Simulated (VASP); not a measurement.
# Ba2ZrTiO6 (Fm-3m) in VASP: notebook, part 2 of 2

VASP 6.6.1.

## (3) Relaxation of cell and atoms, PBEsol

This run uses another cell than the first one, of 14.26 Å³/atom, 1.057 times its volume.

INCAR reads:

```
PREC = Accurate
ENCUT = 600
EDIFF = 1E-6
ISMEAR = -1
SIGMA = 0.01
LREAL = F
LASPH = T
NELM = 80
ALGO = Normal
ISIF = 3
LWAVE = F
LCHARG = F
GGA = PS
IBRION = 2
NSW = 80
EDIFFG = -0.01
```

KPOINTS reads:

```
regular mesh
0
Gamma
  6 6 6
```

POSCAR reads:

```
Ba2ZrTiO6
1.0
    0.0000000000      4.1467140000      4.1467140000
    4.1467140000      0.0000000000      4.1467140000
    4.1467140000      4.1467140000      0.0000000000
Ba Zr Ti O
2 1 1 6
Direct
    0.2500000000      0.2500000000      0.2500000000
    0.7500000000      0.7500000000      0.7500000000
    0.5000000000      0.5000000000      0.5000000000
    0.0000000000      0.0000000000      0.0000000000
    0.2425180000      0.7574820000      0.2425180000
    0.2425180000      0.2425180000      0.7574820000
    0.7574820000      0.2425180000      0.2425180000
    0.7574820000      0.2425180000      0.7574820000
    0.7574820000      0.7574820000      0.2425180000
    0.2425180000      0.7574820000      0.7574820000
```

Potentials or basis: VASP PAW PBE potentials, release 64 (Ba_sv, Zr_sv, Ti_sv, O).

Command:

```sh
> cat potpaw_PBE.64/Ba_sv/POTCAR potpaw_PBE.64/Zr_sv/POTCAR potpaw_PBE.64/Ti_sv/POTCAR potpaw_PBE.64/O/POTCAR > POTCAR
> mpirun -np 1 vasp_std > vasp.out
```

OUTCAR:

```text
PREC = Accurate
   ENCUT = 600
   EDIFF = 1E-6
   ISMEAR = -1
   LREAL = F
   LASPH = T
   NELM = 80
   ISIF = 3
   GGA = PS
   IBRION = 2
   NSW = 80
   EDIFFG = -0.01

 ion  position               nearest neighbor table
   1  0.250  0.250  0.250-   7 2.93   8 2.93   9 2.93   5 2.93   9 2.93  10 2.93   6 2.93   8 2.93
                            10 2.93   5 2.93   6 2.93   7 2.93   4 3.59   3 3.59   4 3.59   4 3.59
   2  0.750  0.750  0.750-   8 2.93   9 2.93  10 2.93   5 2.93   7 2.93   9 2.93   6 2.93   7 2.93
                             8 2.93   5 2.93   6 2.93  10 2.93   3 3.59   4 3.59   3 3.59   3 3.59
   3  0.500  0.500  0.500-   5 2.14   6 2.14   7 2.14   8 2.14   9 2.14  10 2.14   1 3.59   2 3.59
                             1 3.59   1 3.59   1 3.59   2 3.59   2 3.59   2 3.59
   4  0.000  0.000  0.000-   5 2.01   6 2.01   7 2.01   8 2.01   9 2.01  10 2.01   1 3.59   2 3.59
                             2 3.59   2 3.59   2 3.59   1 3.59   1 3.59   1 3.59
   5  0.243  0.757  0.243-   4 2.01   3 2.14   1 2.93   2 2.93   2 2.93   1 2.93
   6  0.243  0.243  0.757-   4 2.01   3 2.14   1 2.93   2 2.93   2 2.93   1 2.93
   7  0.757  0.243  0.243-   4 2.01   3 2.14   1 2.93   2 2.93   2 2.93   1 2.93
   8  0.757  0.243  0.757-   4 2.01   3 2.14   2 2.93   2 2.93   1 2.93   1 2.93
   9  0.757  0.757  0.243-   4 2.01   3 2.14   2 2.93   2 2.93   1 2.93   1 2.93
  10  0.243  0.757  0.757-   4 2.01   3 2.14   2 2.93   2 2.93   1 2.93   1 2.93

  LATTYP: Found a face centered cubic cell.
 ALAT       =     8.2934280000

  Lattice vectors:

 A1 = (   0.0000000000,   4.1467140000,   4.1467140000)
 A2 = (   4.1467140000,   0.0000000000,   4.1467140000)
 A3 = (   4.1467140000,   4.1467140000,   0.0000000000)

Analysis of symmetry for initial positions (statically):
=====================================================================
 Subroutine PRICEL returns:
 Original cell was already a primitive cell.

 Routine SETGRP: Setting up the symmetry group for a
 face centered cubic supercell.

 Subroutine GETGRP returns: Found 48 space group operations
 (whereof 48 operations were pure point group operations)
 out of a pool of 48 trial point group operations.

The static configuration has the point symmetry O_h .

Analysis of symmetry for dynamics (positions and initial velocities):
=====================================================================
 Subroutine PRICEL returns:
[... 133 lines left out ...]
   IALGO  =     38    algorithm
   IMIX   =      4    mixing-type and parameters
     AMIX     =   0.40;   BMIX     =  1.00
     AMIX_MAG =   1.60;   BMIX_MAG =  1.00
  volume/ion in A,a.u.               =      14.26        96.24
  Fermi-wavevector in a.u.,A,eV,Ry     =   1.350177  2.551465 24.803125  1.822978
  Thomas-Fermi vector in A             =   2.477703
   LORBIT       =      0    0 simple, 1 ext, 2 COOP (PROOUT), +10 PAW based schemes
   GGA     = PS    functional components
   LHFCALC =     F    Hartree Fock is set to
   AEXX    =    0.0000 exact exchange contribution
   IVDW    =     0    specifies the selected vdW correction
   LEPSILON=     F    determine dielectric tensor
   LRPA    =     F    only Hartree local field effects (RPA)
 conjugate gradient relaxation of ions
 non-spin polarized calculation
  energy-cutoff  :      600.00
  volume of cell :      142.61
 maximum number of plane-waves:      4800
   NGX = 23   NGY = 23   NGZ = 23

--------------------------------------- Ionic step        1  -------------------------------------------

 number of electron      79.9999996 magnetization

 Free energy of the ion-electron system (eV)
  ---------------------------------------------------
  ext. energy  EPLUGINS =         0.00000000
  ---------------------------------------------------
  free energy    TOTEN  =       -85.50873166 eV

  energy without entropy =      -85.50873166  energy(sigma->0) =      -85.50873166

------------------------ aborting loop because EDIFF is reached ----------------------------------------

  FORCE on cell =-STRESS in cart. coord.  units (eV):
  Direction    XX          YY          ZZ          XY          YZ          ZX
  --------------------------------------------------------------------------------------
  -------------------------------------------------------------------------------------
  Total       -6.4958505     -6.4958505     -6.4958505      0.0000000      0.0000000      0.0000000
  in kB      -72.9800843    -72.9800843    -72.9800843      0.0000000      0.0000000      0.0000000
  external PRESSURE =     -72.9800843 kB  Pullay stress =       0.0000000 kB
[... 207 lines left out ...]
--------------------------------------- Ionic step        6  -------------------------------------------

 number of electron      80.0000009 magnetization

 Free energy of the ion-electron system (eV)
  ---------------------------------------------------
  ext. energy  EPLUGINS =         0.00000000
  ---------------------------------------------------
  free energy    TOTEN  =       -85.66666738 eV

  energy without entropy =      -85.66666738  energy(sigma->0) =      -85.66666738

 E-fermi :   4.1617     XC(G=0): -11.3245

 val. band max:        3.7812050994   @ k =   0.0000   0.0000   0.0000
 cond. band min:       6.0877755863   @ k =   0.0000   0.0000   0.0000
 fundamental gap:      2.3065704868
 Fermi energy:         4.1616700542

 k-point     1 :       0.0000    0.0000    0.0000
  band No.  band energies     occupation
      1     -52.3249      2.00000
      2     -43.3486      2.00000
      3     -28.6843      2.00000
      4     -28.6843      2.00000
      5     -28.6843      2.00000
      6     -21.6844      2.00000
[... 842 lines left out ...]
  FREE ENERGIE OF THE ION-ELECTRON SYSTEM (eV)
  ---------------------------------------------------
  free  energy   TOTEN  =       -85.6666673821 eV

  energy  without entropy=      -85.6666673821  energy(sigma->0) =      -85.66666738

 reached required accuracy - stopping structural energy minimisation
```

CONTCAR:

```text
Ba2ZrTiO6
   1.00000000000000
     0.0000000000000000    4.0817284543799133    4.0817284543799133
     4.0817284543799133   -0.0000000000000000    4.0817284543799133
     4.0817284543799133    4.0817284543799133    0.0000000000000000
  Ba              Zr              Ti              O
     2     1     1     6
Direct
     0.2500000000000000    0.2500000000000000    0.2500000000000000
     0.7500000000000000    0.7500000000000000    0.7500000000000000
     0.5000000000000000    0.5000000000000000    0.5000000000000000
     0.0000000000000000    1.0000000000000000    0.0000000000000000
     0.2427927745903714    0.7572072254096287    0.2427927745903714
     0.2427927745903714    0.2427927745903714    0.7572072254096287
     0.7572072254096287    0.2427927745903714    0.2427927745903714
     0.7572072254096287    0.2427927745903714    0.7572072254096287
     0.7572072254096287    0.7572072254096287    0.2427927745903714
     0.2427927745903714    0.7572072254096287    0.7572072254096287

  0.00000000E+00  0.00000000E+00  0.00000000E+00
  0.00000000E+00  0.00000000E+00  0.00000000E+00
  0.00000000E+00  0.00000000E+00  0.00000000E+00
  0.00000000E+00  0.00000000E+00  0.00000000E+00
  0.00000000E+00  0.00000000E+00  0.00000000E+00
  0.00000000E+00  0.00000000E+00  0.00000000E+00
  0.00000000E+00  0.00000000E+00  0.00000000E+00
  0.00000000E+00  0.00000000E+00  0.00000000E+00
  0.00000000E+00  0.00000000E+00  0.00000000E+00
  0.00000000E+00  0.00000000E+00  0.00000000E+00
```

Wall time 7.2 min (1 thread of Intel Xeon 6975P-C (Granite Rapids), shared host); peak memory 0.44 GiB.

Results:

- Free energy: -85.6667 eV
- Relaxed volume: 13.60 Å³/atom
- Relaxed cell: a = 5.772 Å, b = 5.772 Å, c = 5.772 Å, α = 60.00°, β = 60.00°, γ = 60.00°
- Space group after relaxing (to 0.05 Å): Fm-3m (No. 225)
- Energy gained by relaxing: 15.8 meV/atom
- Ionic steps: 6
- Pressure after relaxing: 0.0 GPa
- Band gap on the k mesh: 2.31 eV, direct

Step by step:
```
step  energy change (eV)  largest force (eV/Å)  pressure (GPa)  volume (Å³)
   1              0.0000                0.1171           -7.30       142.61
   2              0.0193                0.1915            9.21       129.62
   3             -0.1579                0.0154           -0.08       136.07
   4             -0.1579                0.0185            0.08       135.94
   5             -0.1579                0.0110           -0.06       136.06
   6             -0.1579                0.0011           -0.02       136.01
```

Final structure:
```
CELL_PARAMETERS angstrom
0.00000 4.08173 4.08173
4.08173 0.00000 4.08173
4.08173 4.08173 0.00000
ATOMIC_POSITIONS crystal
Ba 0.25000 0.25000 0.25000
Ba 0.75000 0.75000 0.75000
Zr 0.50000 0.50000 0.50000
Ti 0.00000 0.00000 0.00000
O 0.24279 0.75721 0.24279
O 0.24279 0.24279 0.75721
O 0.75721 0.24279 0.24279
O 0.75721 0.24279 0.75721
O 0.75721 0.75721 0.24279
O 0.24279 0.75721 0.75721
```

Caveat: the PAW data sets were made with another functional, which shifts forces and pressure a little; spin-orbit coupling is left out, which moves the levels of the heavy elements. A k mesh can miss the band edges.
